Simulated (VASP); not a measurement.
Input of a VASP 6.6.1 run:

The input INCAR:

```
ALGO = Normal
EDIFF = 1E-6
ENCUT = 520
GGA = PE
ISIF = 2
ISMEAR = 0
ISPIN = 2
LASPH = T
LCHARG = F
LDAU = T
LDAUJ = 0 0
LDAUL = 2 -1
LDAUPRINT = 1
LDAUTYPE = 2
LDAUU = 4 0
LMAXMIX = 4
LORBIT = 11
LREAL = F
LWAVE = F
MAGMOM = 1 -0.5 0 0
NBANDS = 28
NELM = 120
PREC = Accurate
SIGMA = 0.05
```

Contents of KPOINTS:

```
k-points
0
Gamma
  6 6 4
```

File POSCAR:

```
NiS
1.0
    3.4250012100      0.0000000000      0.0000000000
   -1.7125006100      2.9661380600      0.0000000000
    0.0000000000      0.0000000000      5.3399998700
Ni S
2 2
Direct
    0.0000000000      0.0000000000      0.0000000000
    0.0000000000      0.0000000000      0.5000000000
    0.3333333333      0.6666666667      0.2500000000
    0.6666666667      0.3333333333      0.7500000000
```

Potentials or basis: VASP PAW PBE potentials, release 64 (Ni, S).

The run is started by

```bash
$ cat potpaw_PBE.64/Ni/POTCAR potpaw_PBE.64/S/POTCAR > POTCAR
$ mpirun -np 1 vasp_std > vasp.out
```

Question: Estimate the net moment.

Answer: 0.00 μB per cell.

Question: Predict the pressure.

Answer: 6.5 GPa.

Stress tensor (GPa, compression positive):
```
6.48 0.00 0.00
0.00 6.48 0.00
0.00 0.00 6.64
```

The state reached can hang on the start; a lower one may exist.

Time and hardware: the PBE+U single point behind this (4 atoms in its input) took 2.1 min of wall time on one MPI rank of AMD EPYC 7R43 (Zen 3). The host was shared, so the time is rough.
